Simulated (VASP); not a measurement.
Set up this calculation in VASP 6.6.1, as the native input.

| Property | Result |
| --- | --- |
| Task | single point |
| Functional | PBEsol |
| Potentials or basis | VASP PAW PBE potentials, release 64 (Sr_sv, Tl_d) |
| Cutoff | 520 eV |
| k mesh | 14 × 14 × 14 |
| Occupations | gaussian, width 0.15 eV |
| Spin | no spin polarisation |
| Dipole correction | no |
| Further INCAR settings | ALGO = Fast; EDIFF = 1e-07; NBANDS = 18 |

The structure of SrTl lies in POSCAR:

```
SrTl
1.0
    4.0472077530      0.2529504846      0.2529504846
    0.2529504846      4.0472077530      0.2529504846
    0.2529504846      0.2529504846      4.0472077530
Sr Tl
1 1
Direct
    0.0000000000      0.0000000000      0.0000000000
    0.5000000000      0.5000000000      0.5000000000
```

This cell differs from its parent crystal: ratio of the length along [111] to the lengths across it x 1.2, volume and fractional coordinates fixed.

These files were run (other wordings do the same):

INCAR

```
PREC = Accurate ; ENCUT = 520
EDIFF = 1E-7 ; ISMEAR = 0
SIGMA = 0.15 ; LREAL = False
LASPH = True ; NELM = 80
ALGO = Fast ; ISIF = 2
LWAVE = False ; LCHARG = True
GGA = PS ; LELF = True
LVHAR = True ; NBANDS = 18
```

KPOINTS

```
regular mesh
0
Gamma
  14 14 14
```

Potentials or basis: VASP PAW PBE potentials, release 64 (Sr_sv, Tl_d).

Run with:

```sh
$ cat potpaw_PBE.64/Sr_sv/POTCAR potpaw_PBE.64/Tl_d/POTCAR > POTCAR
$ mpirun -np 1 vasp_std > vasp.out
```

Results of the run:

```json
{
 "Pressure": "1.0 GPa",
 "Band gap on the k mesh": "zero (an odd number of electrons rules out a gap without spin polarisation)"
}
```

Caveat: the PAW data sets were made with another functional, which shifts forces and pressure a little; spin-orbit coupling is left out, which moves the levels of the heavy elements.

Run time: 2.8 min on 1 thread of Intel(R) Xeon(R) 6975P-C (Granite Rapids), with other jobs on the host, peak memory 0.44 GiB.
